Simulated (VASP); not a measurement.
# GaCu3 (Pm-3m) in VASP: further runs, part 2 of 2

VASP 6.6.1. Earlier steps stand in the parts before.

## (4) Single point, r2SCAN

The input, POSCAR:

```
GaCu3
1.0
    3.6453948600      0.0000000000      0.0000000000
    0.0000000000      3.6453948600      0.0000000000
    0.0000000000      0.0000000000      3.6453948600
Ga Cu
1 3
Direct
    0.0000000000      0.0000000000      0.0000000000
    0.5000000000      0.0000000000      0.5000000000
    0.5000000000      0.5000000000      0.0000000000
    0.0000000000      0.5000000000      0.5000000000
```

The input, INCAR.step1:

```
SYSTEM = GaCu3
PREC = Accurate
ENCUT = 520
ISMEAR = 0
SIGMA = 0.1
LREAL = .False.
LASPH = .True.
NELM = 60
NBANDS = 31
GGA = PE
ALGO = Normal
EDIFF = 1E-4
LWAVE = .True.
LCHARG = .False.
```

The input, INCAR.step2:

```
SYSTEM = GaCu3
PREC = Accurate
ENCUT = 520
EDIFF = 1E-6
ISMEAR = 0
SIGMA = 0.1
LREAL = .False.
LASPH = .True.
NELM = 60
ALGO = Normal
ISIF = 2
LWAVE = .False.
LCHARG = .False.
METAGGA = R2SCAN
LMIXTAU = .True.
NBANDS = 31
ISTART = 1
```

The input, KPOINTS:

```
regular mesh
0
Gamma
  10 10 10
  0 0 0
```

On the command line:

```console
> cat potpaw_PBE.64/Ga_d/POTCAR potpaw_PBE.64/Cu/POTCAR > POTCAR
> cp INCAR.step1 INCAR
> mpirun -np 1 vasp_std > vasp.out
> cp INCAR.step2 INCAR
> mpirun -np 1 vasp_std > vasp.out
```

Run time: 7.7 min. Hardware: 1 thread of Intel Xeon 8259CL, shared host; peak memory 0.21 GiB.

Results (log left out):

```
Free energy            : -44.3171 eV
Pressure               : 0.9 GPa
Band gap on the k mesh : zero (bands 23 and 24 overlap by 5.36 eV)
```

Levels at points of the mesh, in eV from the Fermi level:
| k point | band 20 | band 21 | band 22 | band 23 | band 24 | band 25 | band 26 | band 27 |
| --- | --- | --- | --- | --- | --- | --- | --- | --- |
| (0.00, 0.00, 0.00) | -2.10 | -2.10 | -0.50 | -0.50 | -0.50 | 4.01 | 5.42 | 5.42 |
| (0.50, 0.00, 0.00) | -2.94 | -2.56 | -2.10 | 3.65 | 3.65 | 4.81 | 4.81 | 5.32 |
| (0.50, 0.50, 0.00) | -2.80 | -2.61 | -2.40 | -1.28 | -1.28 | 6.17 | 7.24 | 7.91 |
| (0.50, 0.50, 0.50) | -2.92 | -2.28 | -2.28 | -2.28 | -1.50 | 0.13 | 2.35 | 2.35 |

Caveat: the PAW data sets were made with another functional, which shifts forces and pressure a little.

## (5) Single point, r2SCAN

POSCAR is that of step 4.

The input, INCAR.step1:

```
SYSTEM = GaCu3
  PREC = Accurate
  ENCUT = 520
  ISMEAR = 0
  SIGMA = 0.1
  LREAL = .False.
  LASPH = .True.
  NELM = 80
  NBANDS = 31
  GGA = PE
  ALGO = Normal
  EDIFF = 1E-4
  LWAVE = .True.
  LCHARG = .False.
```

The input, INCAR.step2:

```
SYSTEM = GaCu3
  PREC = Accurate
  ENCUT = 520
  EDIFF = 1E-6
  ISMEAR = 0
  SIGMA = 0.1
  LREAL = .False.
  LASPH = .True.
  NELM = 80
  ALGO = Normal
  ISIF = 2
  LWAVE = .False.
  LCHARG = .False.
  METAGGA = R2SCAN
  LMIXTAU = .True.
  NBANDS = 31
  ISTART = 1
```

The input, KPOINTS:

```
Automatic mesh
0
Gamma
  10 10 10
  0.5 0.5 0.5
```

Potentials or basis: VASP PAW PBE potentials, release 64 (Ga_d, Cu).

On the command line:

```console
> cat potpaw_PBE.64/Ga_d/POTCAR potpaw_PBE.64/Cu/POTCAR > POTCAR
> cp INCAR.step1 INCAR
> mpirun -np 1 vasp_std > vasp.out
> cp INCAR.step2 INCAR
> mpirun -np 1 vasp_std > vasp.out
```

OUTCAR:

```text
SYSTEM = GaCu3
   PREC = Accurate
   ENCUT = 520
   EDIFF = 1E-6
   ISMEAR = 0
   LREAL = .False.
   LASPH = .True.
   NELM = 80
   ISIF = 2
   METAGGA = R2SCAN
   ISTART = 1

 ion  position               nearest neighbor table
   1  0.000  0.000  0.000-   2 2.58   3 2.58   4 2.58   2 2.58   4 2.58   3 2.58   4 2.58   4 2.58
                             2 2.58   3 2.58   2 2.58   3 2.58
   2  0.500  0.000  0.500-   1 2.58   3 2.58   4 2.58   1 2.58   3 2.58   3 2.58   4 2.58   3 2.58
                             1 2.58   4 2.58   1 2.58   4 2.58
   3  0.500  0.500  0.000-   1 2.58   2 2.58   4 2.58   2 2.58   4 2.58   1 2.58   2 2.58   2 2.58
                             1 2.58   4 2.58   4 2.58   1 2.58
   4  0.000  0.500  0.500-   1 2.58   2 2.58   3 2.58   1 2.58   3 2.58   1 2.58   2 2.58   1 2.58
                             2 2.58   3 2.58   3 2.58   2 2.58

  LATTYP: Found a simple cubic cell.
 ALAT       =     3.6453948600

  Lattice vectors:

 A1 = (   3.6453948600,   0.0000000000,   0.0000000000)
 A2 = (   0.0000000000,   3.6453948600,   0.0000000000)
[... 174 lines left out ...]
  ---------------------------------------------------
  ext. energy  EPLUGINS =         0.00000000
  ---------------------------------------------------
  free energy    TOTEN  =       -44.29289873 eV

  energy without entropy =      -44.28385824  energy(sigma->0) =      -44.28837848

 E-fermi :   8.1049     XC(G=0): -14.0082

 val. band max:        8.0898588391   @ k =   0.2500   0.1500   0.1500
 cond. band min:       8.1687574216   @ k =   0.4500   0.2500   0.0500
 fundamental gap:      0.0788985824
 Fermi energy:         8.1049158204

 k-point     1 :       0.0500    0.0500    0.0500
  band No.  band energies     occupation
      1      -7.4441      2.00000
      2      -7.4441      2.00000
      3      -7.3937      2.00000
      4      -7.3937      2.00000
      5      -7.3935      2.00000
      6      -3.4405      2.00000
[... 805 lines left out ...]
     30      19.7206      0.00000
     31      21.3575      0.00000

 [... further k-points ...]
[... 5 lines left out ...]
  --------------------------------------------------------------------------------------
  -------------------------------------------------------------------------------------
  Total        0.2567713      0.2567713      0.2567713     -0.0000000      0.0000000     -0.0000000
  in kB        8.4922606      8.4922606      8.4922606     -0.0000000      0.0000000     -0.0000000
  external PRESSURE =       8.4922606 kB  Pullay stress =       0.0000000 kB

 VOLUME and BASIS-vectors are now :
 -----------------------------------------------------------------------------
  energy-cutoff  :      520.00
  volume of cell :       48.44
      direct lattice vectors                 reciprocal lattice vectors
     3.645394860  0.000000000  0.000000000     0.274318706  0.000000000  0.000000000
     0.000000000  3.645394860  0.000000000     0.000000000  0.274318706  0.000000000
     0.000000000  0.000000000  3.645394860     0.000000000  0.000000000  0.274318706

 POSITION                                       TOTAL-FORCE (eV/Angst)
 -----------------------------------------------------------------------------------
      0.00000      0.00000      0.00000         0.000000      0.000000      0.000000
      1.82270      0.00000      1.82270         0.000000      0.000000      0.000000
      1.82270      1.82270      0.00000         0.000000      0.000000      0.000000
      0.00000      1.82270      1.82270         0.000000      0.000000      0.000000
 -----------------------------------------------------------------------------------
    total drift:                                0.000000      0.000000      0.000000

  FREE ENERGIE OF THE ION-ELECTRON SYSTEM (eV)
  ---------------------------------------------------
  free  energy   TOTEN  =       -44.2928987252 eV

  energy  without entropy=      -44.2838582406  energy(sigma->0) =      -44.28837848
```

OUTCAR.step1:

```text
SYSTEM = GaCu3
   PREC = Accurate
   ENCUT = 520
   ISMEAR = 0
   LREAL = .False.
   LASPH = .True.
[... 1049 lines left out ...]
      1.82270      0.00000      1.82270         0.000000      0.000000      0.000000
      1.82270      1.82270      0.00000         0.000000      0.000000      0.000000
      0.00000      1.82270      1.82270         0.000000      0.000000      0.000000
 -----------------------------------------------------------------------------------
    total drift:                                0.000000      0.000000      0.000000

  FREE ENERGIE OF THE ION-ELECTRON SYSTEM (eV)
  ---------------------------------------------------
  free  energy   TOTEN  =       -14.3775179504 eV

  energy  without entropy=      -14.3679291948  energy(sigma->0) =      -14.37272357
```

Wall time 5.3 min (1 thread of Intel Xeon 8259CL, shared host); peak memory 0.19 GiB.

Results:

```yaml
Free_energy: -44.2929 eV
Pressure: 0.8 GPa
Band_gap_on_the_k_mesh: zero (bands 23 and 24 overlap by 4.56 eV)
```

Levels at points of the mesh, in eV from the Fermi level:
```
           k point  band 19  band 20  band 21  band 22  band 23  band 24  band 25  band 26  band 27  band 28
(0.05, 0.05, 0.05)    -2.17    -2.17    -2.06    -0.55    -0.42    -0.42     4.40     5.74     5.74    10.17
```

Caveat: the PAW data sets were made with another functional, which shifts forces and pressure a little.

## (6) Single point, r2SCAN

POSCAR is that of step 5.

The input, INCAR.step1:

```
SYSTEM = GaCu3
ALGO = Normal
EDIFF = 1E-4
ENCUT = 520
GGA = PE
ISMEAR = 0
LASPH = .TRUE.
LCHARG = .FALSE.
LREAL = .FALSE.
LWAVE = .TRUE.
NBANDS = 31
NELM = 100
PREC = Accurate
SIGMA = 0.1
```

The input, INCAR.step2:

```
SYSTEM = GaCu3
ALGO = Normal
EDIFF = 1E-7
ENCUT = 520
ISIF = 2
ISMEAR = 0
ISTART = 1
LASPH = .TRUE.
LCHARG = .TRUE.
LELF = .TRUE.
LMIXTAU = .TRUE.
LREAL = .FALSE.
LVHAR = .TRUE.
LWAVE = .FALSE.
METAGGA = R2SCAN
NBANDS = 31
NELM = 100
PREC = Accurate
SIGMA = 0.1
```

The input, KPOINTS:

```
k-points
0
G
  12 12 12
  0 0 0
```

Potentials or basis: VASP PAW PBE potentials, release 64 (Ga_d, Cu).

On the command line:

```console
> cat potpaw_PBE.64/Ga_d/POTCAR potpaw_PBE.64/Cu/POTCAR > POTCAR
> cp INCAR.step1 INCAR
> mpirun -np 1 vasp_std > vasp.out
> cp INCAR.step2 INCAR
> mpirun -np 1 vasp_std > vasp.out
```

Wall time 13 min (1 thread of Intel Xeon 8259CL, shared host); peak memory 0.25 GiB.

It converged, with:

```
Free energy            : -44.3102 eV
Pressure               : 0.8 GPa
Band gap on the k mesh : zero (bands 23 and 24 overlap by 5.48 eV)
```

Levels at points of the mesh, in eV from the Fermi level:
| k point | band 20 | band 21 | band 22 | band 23 | band 24 | band 25 | band 26 | band 27 |
| --- | --- | --- | --- | --- | --- | --- | --- | --- |
| (0.00, 0.00, 0.00) | -2.03 | -2.03 | -0.43 | -0.43 | -0.43 | 4.07 | 5.49 | 5.49 |
| (0.50, 0.00, 0.00) | -2.87 | -2.49 | -2.03 | 3.71 | 3.71 | 4.88 | 4.88 | 5.39 |
| (0.50, 0.50, 0.00) | -2.73 | -2.54 | -2.34 | -1.21 | -1.21 | 6.24 | 7.31 | 7.98 |
| (0.50, 0.50, 0.50) | -2.85 | -2.21 | -2.21 | -2.21 | -1.43 | 0.19 | 2.42 | 2.42 |

Caveat: the PAW data sets were made with another functional, which shifts forces and pressure a little.

## (7) Single point, r2SCAN

POSCAR is that of step 6.

The input, INCAR.step1:

```
ALGO = Normal
EDIFF = 1E-4
ENCUT = 520
GGA = PE
ISMEAR = 0
LASPH = True
LCHARG = False
LREAL = False
LWAVE = True
NBANDS = 31
NELM = 100
PREC = Accurate
SIGMA = 0.1
```

The input, INCAR.step2:

```
ALGO = Normal
EDIFF = 1E-6
ENCUT = 520
ISIF = 2
ISMEAR = 0
ISTART = 1
LASPH = True
LCHARG = True
LELF = True
LMIXTAU = True
LREAL = False
LVHAR = True
LWAVE = False
METAGGA = R2SCAN
NBANDS = 31
NELM = 100
PREC = Accurate
SIGMA = 0.1
```

The input, KPOINTS:

```
k-points
0
Gamma
  14 14 14
```

On the command line:

```console
> cat potpaw_PBE.64/Ga_d/POTCAR potpaw_PBE.64/Cu/POTCAR > POTCAR
> cp INCAR.step1 INCAR
> mpirun -np 1 vasp_std > vasp.out
> cp INCAR.step2 INCAR
> mpirun -np 1 vasp_std > vasp.out
```

It took 16 min on 1 thread of Intel Xeon 8259CL, shared host; peak memory 0.28 GiB.

Results (log left out):

```yaml
Free_energy: -44.3125 eV
Pressure: 0.9 GPa
Band_gap_on_the_k_mesh: zero (bands 23 and 24 overlap by 5.51 eV)
```

Levels at points of the mesh, in eV from the Fermi level:
```csv
k point,band 20,band 21,band 22,band 23,band 24,band 25,band 26,band 27
"(0.00, 0.00, 0.00)",-2.08,-2.08,-0.48,-0.48,-0.48,4.03,5.44,5.44
"(0.50, 0.00, 0.00)",-2.92,-2.54,-2.08,3.67,3.67,4.83,4.83,5.34
"(0.50, 0.50, 0.00)",-2.78,-2.59,-2.39,-1.26,-1.26,6.19,7.26,7.93
"(0.50, 0.50, 0.50)",-2.90,-2.26,-2.26,-2.26,-1.48,0.15,2.38,2.38
```

Caveat: the PAW data sets were made with another functional, which shifts forces and pressure a little.

## (8) Summary

```csv
k mesh,gap on the mesh (eV),pressure (GPa)
8 × 8 × 8,none,0.8
"8 × 8 × 8, shifted",none,1.1
10 × 10 × 10,none,0.9
"10 × 10 × 10, shifted",none,0.8
12 × 12 × 12,none,0.8
14 × 14 × 14,none,0.9
```

Alike in all rows: task single point; level r2SCAN; potentials or basis VASP PAW PBE potentials, release 64 (Ga_d, Cu); no spin polarisation; cell as given; cutoff (eV) 520; smearing gaussian 0.1 eV.

Caveats: the PAW data sets were made with another functional, which shifts forces and pressure a little.

Total energies depend on the potentials used, so only differences within one code and one set of settings carry meaning.

The gap in the log of VASP goes by the Fermi energy; the results here count the filled bands.